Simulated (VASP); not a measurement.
# AlN: energy above the lowest point, EXX against volume, fitted and tested on a withheld row

System: AlN, 1 Al and 1 N in the cell, space group F-43m. From the study “AlN: exact exchange and RPA correlation”.

Method: exact exchange and RPA correlation on LDA orbitals, beside r2SCAN, beside HSE06; plane waves and PAW (VASP 6.6.1). LDA puts the volume 4.2 % below EXX+RPA, at roughly 1/62 of its cost. r2SCAN puts the volume 2.8 % below EXX+RPA, at roughly 1/21 of its cost. HSE06 puts the volume 3.2 % below EXX+RPA, at roughly 1/3 of its cost. Exact exchange and correlation are taken on one coarse mesh and aren't self-consistent; the correlation energy is extrapolated in the response cutoff by the program, which at the first volume adds -770 meV an atom to the value at the highest cutoff and varies with the volume; a small fit error says nothing about that part. NBANDS follows the largest plane-wave count of any k point, which rises in steps with the volume.

The table, with one value held back:

```
volume (Å³/atom)  energy above the lowest point, EXX (meV/atom)
          9.5839                                          37.13
          10.001                                           5.06
          10.313                                           0.00
          10.626                                              ?
          11.042                                          39.42
```

**Question.** What energy above the lowest point, EXX should the row at volume = 10.626 Å³/atom hold? Fit a suitable law to the other rows.

**Law.** Energy against volume follows the Birch–Murnaghan form, which is a polynomial in the Eulerian strain: second order (which fixes B′ at 4), a parabola in t = (V/10.313)^(−2/3) − 1. In symbols, E = c0 + c1 t + c2 t², with energy above the lowest point, EXX in meV/atom.

**Fit.** Least squares on 4 rows gives c0 = 0.086454, c1 = -119.529 and c2 = 17158.9.

| volume (Å³/atom) | t | computed | fit | computed − fit |
| --- | --- | --- | --- | --- |
| 9.5839 | 0.050095 | 37.13 | 37.159 | -0.029 |
| 10.001 | 0.020691 | 5.06 | 4.959 | 0.101 |
| 10.313 | 0 | 0.00 | 0.086 | -0.086 |
| 11.042 | -0.044513 | 39.42 | 39.406 | 0.014 |

The slope vanishes at t = 0.003483, so the minimum lies at V = 10.313 × (1 + t)^(−3/2) = 10.26 Å³/atom. There B = V d²E/dV² = (4/9)(1 + t)² (d²E/dt²) / V = 240 GPa.

**Prediction.** At volume = 10.626 Å³/atom, t = -0.019735, so the law predicts 9.128 meV/atom. The computed value is 9.08 meV/atom, 0.048 below the prediction. The row lies between fitted rows, so this is an interpolation.

Wall times in the study that this comes from, which may hold more runs than are used here (VASP, LDA, AlN, 2 atoms, k-mesh 6×6×6, cutoff 470 eV), all on 4 MPI ranks of Intel Xeon 6975P-C (Granite Rapids), shared host:

| run | bands | screening cutoff | runs | wall time |
| --- | --- | --- | --- | --- |
| SCF | – | – | 9 | 1.4 to 1.8 s each |
| empty bands | – | – | 5 | 3.4 to 4.4 s each |
| ALGO = ACFDT | 456 | 160 eV | 1 | 67 s |
| ALGO = ACFDT | 472 | 160 eV | 1 | 78 s |
| ALGO = ACFDT | 528 | 160 eV | 3 | 87 to 97 s each |

Each time is that of one step. Some steps read the files of earlier runs, which need not all be listed here.

[Lines on the potential files, build, host, timing and source positions are cut from VASP's logs without a mark.]

[Logs are printed without paths, hosts, clocks, repeated set-up lines and the standing remarks that a program may print on its own settings, such as how far it seeks lower states.]

[Hosts, paths, dates, database ids (printed as entryN), source tags and the programs' standing remarks are cut or masked in the printed files.]

[Pressures printed for these runs are not shown converged in the cutoff: they can be off by several GPa and have the wrong sign.]
